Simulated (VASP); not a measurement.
A run of VASP 6.6.1 is set up as follows.

INCAR

```
SYSTEM = LiCa4F8
PREC = Accurate
ENCUT = 520
EDIFF = 1E-7
ISMEAR = -1
SIGMA = 0.05
LREAL = .False.
LASPH = .True.
NELM = 100
ALGO = Normal
ISIF = 2
LWAVE = .False.
LCHARG = .True.
GGA = PE
LELF = .True.
LVHAR = .True.
NELECT = 98.0
NBANDS = 62
```

KPOINTS

```
regular mesh
0
Gamma
  2 2 2
  0 0 0
```

POSCAR

```
LiCa4F8
1.0
    5.2991000000      0.0000000000      0.0000000000
    0.0000000000      5.2991000000      0.0000000000
    0.0000000000      0.0000000000      5.2991000000
Ca F Li
4 8 1
Direct
   -0.0470079825      0.0084542658     -0.0909965843
    0.4562284161      0.5144835916     -0.1290030383
    0.4839123625      0.0120586515      0.4030684456
    0.0024155045      0.5487158197      0.3993130909
    0.2393614010      0.2699515012      0.1053952558
    0.7092713857      0.7507501274      0.6723405861
    0.7594308467      0.7518446529      0.1711422694
    0.2603649676      0.2491366458      0.6258609953
    0.7611669906      0.2710837689      0.5942141118
    0.2425883641      0.7826989489      0.1387782831
    0.2109980940      0.7891151328      0.6550357608
    0.6588477289      0.2747447680      0.1241342870
    0.5268064388      0.5346756996      0.3159027005
```

Potentials or basis: VASP PAW PBE potentials, release 64 (Ca_sv, F, Li_sv).

Command:

```bash
$ cat potpaw_PBE.64/Ca_sv/POTCAR potpaw_PBE.64/F/POTCAR potpaw_PBE.64/Li_sv/POTCAR > POTCAR
$ mpirun -np 1 vasp_std > vasp.out
```

(1) Predict the band gap on the k mesh.

(2) Estimate the largest force.

## Answers

(1) 6.90 eV, direct.

(2) 2.488 eV/Å.

Caveat: the k mesh is coarse (spacing up to 0.59 Å⁻¹), so the values aren't converged; the cell carries a net charge on a neutralising background, which shifts energy and pressure; the cell is charged against a uniform background, so pressure and absolute levels hang on convention.

Cost: the PBE single point behind this (13 atoms in its input) took 55 s of wall time on one MPI rank of Intel Xeon 6975P-C (Granite Rapids). The host was shared with other jobs.
